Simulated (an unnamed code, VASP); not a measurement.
# Cross-check of FeSi2 (Linzhiite) between VASP and the unnamed code, part 2 of 2

Aim: how closely do two programs agree when they are given the same cell, functional and k mesh? The cell is taken from a series of runs on this material, whose earlier steps may have relaxed, scaled, displaced or heated it; both programs get it as it stands.

VASP 6.6.1 and the unnamed code.

So far: The structure; VASP: zone-centre phonons, PBEsol.

## (3) the unnamed code: zone-centre phonons, PBEsol

Level of this step: the unnamed code beside VASP: Kohn-Sham DFT, plane waves, PBEsol (unnamed code).

The unnamed code runs on its PAW soft_1 files.

The same cell, functional, mesh and smearing now go to the unnamed code, which takes its cutoff from its data sets.

Contents of input.yaml:

```yaml
crystal:
  lattice:
    - [2.6223075459, 0.0, 0.0]
    - [0.0, 2.6223075459, 0.0]
    - [0.0, 0.0, 5.152084168]
  atoms:
    - { symbol: Si, position: [0.5, 0.5, 0.2738374136] }
    - { symbol: Si, position: [0.5, 0.5, 0.7261625864] }
    - { symbol: Fe, position: [0.0, 0.0, 0.0] }
kpoints:
  mp_grid: { grid: [16, 16, 8] }
hamiltonian:
  xc: pbesol
  pseudopotentials: { kind: paw, paw: { folder: soft_1 }, xc_functional: pbe }
scf:
  occupations: { method: methfessel_paxton, width: 0.2 }
output:
  eigenvalues: true
phonons:
  method: dfpt
```

Launch:

```
$ dft run input.yaml --threads 4 --pin off --max-ram 10240MiB --backend cpu --events-out ev --progress --plain --runs-dir out
```

Numbers of over 12 decimals in the logs are rounded to 6 here.

The program printed:

```text
zone centre: on kpoints.mp_grid the ground state, and the responses unless they are solved on pairs of k-points, stand on 405 of the mesh's 2048 k-points, reduced under 4 symmetry operations, with k and −k counted as one. Each operation leaves every solved displacement unchanged or reverses it
Engine: dft, aarch64-unknown-linux-gnu
Pseudopotentials: kind: paw
Pseudopotential: Si, paw, valence charge 4, recommended cutoff 420 eV (normal), soft_1/Si.paw
Pseudopotential: Fe, paw, valence charge 16, recommended cutoff 420 eV (normal), soft_1/Fe.paw
Functional definition: PBEsol
  exchange = pbesol_x
  correlation = pbesol_c
Crystal: 3 atoms, lattice volume = 35.428 Å³
Basis set: ecut = 420 eV, 685 PW (Γ), exchange–correlation on 36×36×72 points (8 copies of the dense FFT grid, shifted against one another)
Bands: 16, of which v1, the nominal top of the filled ones, is band 12 counted from 1 (11 counted from 0)
Symmetry: 16 space group operations
k-points: 405 of 2048 (irreducible under 4 space group operations, time reversal used)
Non-local potential: Si, projectors of the file, l = 0: 2, l = 1: 2, l = 2: 1
Non-local potential: Fe, projectors of the file, l = 0: 3, l = 1: 2, l = 2: 3, l = 3: 1
PAW form: soft (Blöchl's): semilocal exchange-correlation on the pseudo side does not see the compensation charge
PAW frozen core: Si, regenerated for the run's functional, and the local potential with it (the file was generated under x = pbe(κ = 0.804, μ = 0.219515), c = pbe(β = 0.066725))
PAW frozen core: Fe, regenerated for the run's functional, and the local potential with it (the file was generated under x = pbe(κ = 0.804, μ = 0.219515), c = pbe(β = 0.066725))
PAW one-centre angular grid: Si, 110 points (default); XC on 64 Gauss nodes
PAW one-centre angular grid: Fe, 590 points (default); XC on 64 Gauss nodes
Initial density: superposition of atomic densities (chi_scale 0.1, normalization cell, long waves kept (reshape's long-wave potential 0.01 eV rms))
Initial wavefunctions: pseudopotential atomic-orbital guess
Functional: x = pbesol(κ = 0.804, μ = 0.123457), c = pbesol(β = 0.046)
SCF iter   1: F=—  HF=-5695.074095 eV  |F-HF|=—  |Δ(HF+E_count)|=         —  Δρ=1.22e-1  dr2=1.22e1  ethr=3.10e-3  ⟨swp⟩=5.1  Hψ=34428  notcnv=0
preconditioner: auto → none  [metal: Δε(μ)=0.005 eV  Ē_g=8.306 eV  σ=0.200 eV  W_gap=0.02  n_scr=8 (ndim 8)  ℏωp=25.0 eV  f_vac=0.000  D(μ)=1.45/eV (n_scr^D=16)  sad-step TF]
SCF iter   2: F=—  HF=-5694.826635 eV  |F-HF|=—  |Δ(HF+E_count)|=   2.47e-1  S|Δr|=    0.00e0  Δρ=1.42e-1  dr2=1.30e1  ethr=3.10e-3  ⟨swp⟩=2.0  Hψ=11141  notcnv=0
SCF iter   3: F=—  HF=-5693.571459 eV  |F-HF|=—  |Δ(HF+E_count)|=    1.26e0  S|Δr|=    0.00e0  Δρ=6.77e-2  dr2=1.86e0  ethr=3.10e-3  ⟨swp⟩=3.0  Hψ=12079  notcnv=0
SCF iter   4: F=—  HF=-5693.360871 eV  |F-HF|=—  |Δ(HF+E_count)|=   2.11e-1  S|Δr|=    0.00e0  Δρ=1.27e-2  dr2=1.11e-1  ethr=3.10e-3  ⟨swp⟩=2.4  Hψ=12907  notcnv=0
SCF iter   5: F=—  HF=-5693.324900 eV  |F-HF|=—  |Δ(HF+E_count)|=   3.60e-2  S|Δr|=    0.00e0  Δρ=3.26e-3  dr2=2.08e-3  ethr=4.63e-4  ⟨swp⟩=2.0  Hψ=10705  notcnv=0
SCF iter   6: F=—  HF=-5693.324917 eV  |F-HF|=—  |Δ(HF+E_count)|=   1.72e-5  S|Δr|=    0.00e0  Δρ=7.20e-4  dr2=5.87e-5  ethr=8.68e-6  ⟨swp⟩=2.2  Hψ=9615  notcnv=0
SCF iter   7: F=—  HF=-5693.324889 eV  |F-HF|=—  |Δ(HF+E_count)|=   2.81e-5  S|Δr|=    0.00e0  Δρ=9.97e-5  dr2=3.25e-6  ethr=2.45e-7  ⟨swp⟩=2.5  Hψ=10827  notcnv=0
SCF iter   8: F=—  HF=-5693.324896 eV  |F-HF|=—  |Δ(HF+E_count)|=   7.32e-6  S|Δr|=    0.00e0  Δρ=1.99e-5  dr2=9.73e-8  ethr=1.35e-8  ⟨swp⟩=2.2  Hψ=8515  notcnv=0
SCF iter   9: F=—  HF=-5693.324895 eV  |F-HF|=—  |Δ(HF+E_count)|=   1.09e-6  S|Δr|=    0.00e0  Δρ=1.91e-6  dr2=3.92e-10  ethr=4.05e-10  ⟨swp⟩=2.3  Hψ=8837  notcnv=0
SCF iter  10: F=-5693.324895 eV  HF=-5693.324895 eV  |F-HF|=7.28e-12  |Δ(HF+E_count)|=  1.00e-10  S|Δr|=    0.00e0  Δρ=1.95e-7  dr2=8.71e-12  ethr=1.00e-12  ⟨swp⟩=4.8  Hψ=35096  notcnv=0
the search or the solves at the SCF's close seem to have found levels that the self-consistency loop had missed (the run counts 4). By its estimate they hold under 1e-12 electrons; where the run keeps them, the occupations were computed again with them
SCF 1 converged in 10 iterations: F = -5693.324895 eV  dr2 = 8.71e-12
  greatest PAW one-centre occupation: 1.000 electrons in one spin orbital (limit 2), on the Fe atom at site 2 (counted from 0), in its partial waves of l = 1
DFPT response loops at Γ: preconditioner auto → Kerker (q_TF=auto, 2.557 Å⁻¹) (partly filled bands, converged f_vac=0.000); β = 1.00, the filter's whole step (`scf.mixing.beta` (0.50) is not read by the response loops under this deck's `scf.mixing.preconditioner`; to damp them name `kerker` or `kerker_dos`, under which they read `scf.mixing.beta`, and type it under 1.00, their step now; both keys bind the ground state too); Broyden in place of MSR1
SCF converged after 10 iterations
Stability not checked: this state was not tested for a lower state beside it, because cold or Methfessel-Paxton smearing, or corrected tetrahedra, fill the levels in a way that the test cannot read (fill_not_monotonic; see scf.lower_state_search)
Free energy (F): -5693.324895 eV
Harris-Foulkes:  -5693.324895 eV  (|F-HF|=7.28e-12)
Internal energy: -5693.324923 eV  (E = F + TS)
E sigma→0 (E₀):  -5693.324902 eV
Entropy (-TS):   0.000028 eV (0.009 meV/atom)
Fermi energy:    14.973325 eV
Step filling:    the computed levels leave a gap of 0.0174 eV = 0.1 smearing widths at the electron count; against every level under it full and every level over it empty, smearing changes F+E_penalty+E_count by -0.645 meV and its σ→0 estimate by -0.652 meV
--- Per-component energies (eV) ---
  E_band       = -209.583600
  E_kinetic    = 429.490569
  E_local      = -3563.457724  (includes V_loc(G=0)·N_el)
  E_nonlocal   = 334.436555
  E_hartree    = 1582.829332
  E_xc         = -228.674345
  E_vxc        = -246.593541  (∫ρ·V_xc dr)
  E_paw        = -2346.735657  (= ΣΔE_a)
  E_vpaw       = -329.117500  (= ΣTr[D̂ρ^β])
  E_aug_tail   = -0.000801  (compensation charges beyond the density's cutoff)
  E_ewald      = -1901.455176
  E_core_change = 0.242323  (= ΣΔE_core)
  E_smearing   = 0.000028  (= −TS)
  E_closure    = 0.000000  (closes the sum)
  Σ components = -5693.324895   (vs F -5693.324895, Δ=0.00e0)
--- Band table (eV; the first three rows and the last of 405) ---
  k-point 0: bands = [... 8 lower, 13.0272, 13.4569, 13.4569, 14.4775, 20.0681, 20.0681, 20.8705, 22.1914]
  k-point 1: bands = [... 8 lower, 12.9746, 13.4512, 13.4512, 14.4775, 20.0206, 20.1685, 20.1685, 21.9839]
  k-point 2: bands = [... 8 lower, 12.7899, 13.4377, 13.4377, 14.4777, 18.6973, 20.4611, 20.4611, 21.6609]
  k-point 404: bands = [... 8 lower, 11.6917, 11.6917, 12.9870, 15.2032, 15.2032, 15.3126, 15.9083, 18.2204]
--- Phonons (Γ-DFPT): 4 representative perturbations + reference, on 405 of 2048 k-points (Σ response iterations 12) ---
  k mesh reduced under 4 symmetry operations, with k and −k counted as one. Each operation leaves every solved displacement unchanged or reverses it
  ASR residual: 1.243e-4 → 0.000e0 eV/Å²; symmetrization residual: 1.907e-6 eV/Å²
  ASR residual per site (eV/Å²): 5.96e-5 5.96e-5 1.24e-4
  Γ frequencies (cm⁻¹): 0.00 0.00 0.00 235.78 235.78 303.16 303.16 370.23 564.33
  non-analytic LO–TO correction: not included (Born effective charges unavailable; polar crystals: no LO–TO splitting at Γ)
```

It took 21 s on 4 threads of Arm Neoverse V2, shared host; peak memory 0.95 GiB.

## (4) Differences

Known differences besides the potentials themselves: the data sets hold 24 valence electrons in the unnamed code (on its PAW soft_1 files) and 16 in VASP; the cutoff is 420 eV in the unnamed code and 600 eV in VASP; the unnamed code makes its cores anew for this functional, VASP keeps those of its PBE data sets. Total energies have different zeros and are not compared.

Compared:

```csv
quantity,unnamed code,VASP,difference
optical mode 1 to 2 (cm⁻¹),235.8,237.6,-0.76 %
optical mode 3 to 4 (cm⁻¹),303.2,307.9,-1.53 %
optical mode 5 (cm⁻¹),370.2,374.1,-1.04 %
optical mode 6 (cm⁻¹),564.3,565.3,-0.17 %
```

Modes are paired by rising frequency, not by their patterns, so a pair may set unlike modes beside each other; they are those without the splitting of longitudinal modes.

## (5) Outcome

```json
{
 "r.m.s. difference of the optical zone-centre modes, each program's sorted by frequency (zone-centre phonons, PBEsol)": "3.3 cm⁻¹",
 "difference in optical mode 3 to 4 (zone-centre phonons, PBEsol)": "-1.5 %"
}
```

The r.m.s. difference of the optical zone-centre modes, each program's sorted by frequency is 3.3 cm⁻¹ (zone-centre phonons, PBEsol). The data sets hold unlike numbers of valence electrons (24 in the unnamed code and 16 in VASP), so part of the differences may come from the potentials. Among the rows given in per cent, the largest difference of the zone-centre phonons, PBEsol pair is in optical mode 3 to 4, -1.5 %. How closely two codes agree says nothing of how well the functional describes the real material.

[Lines on the potential files, build, host, timing and source positions are cut from VASP's logs without a mark.]

[Logs are printed without paths, hosts, clocks, repeated set-up lines and the standing remarks that a program may print on its own settings, such as how far it seeks lower states.]

[Hosts, paths, dates, database ids (printed as entryN), source tags and the programs' standing remarks are cut or masked in the printed files.]

[VASP runs that did not converge can be left out without a line of their own.]
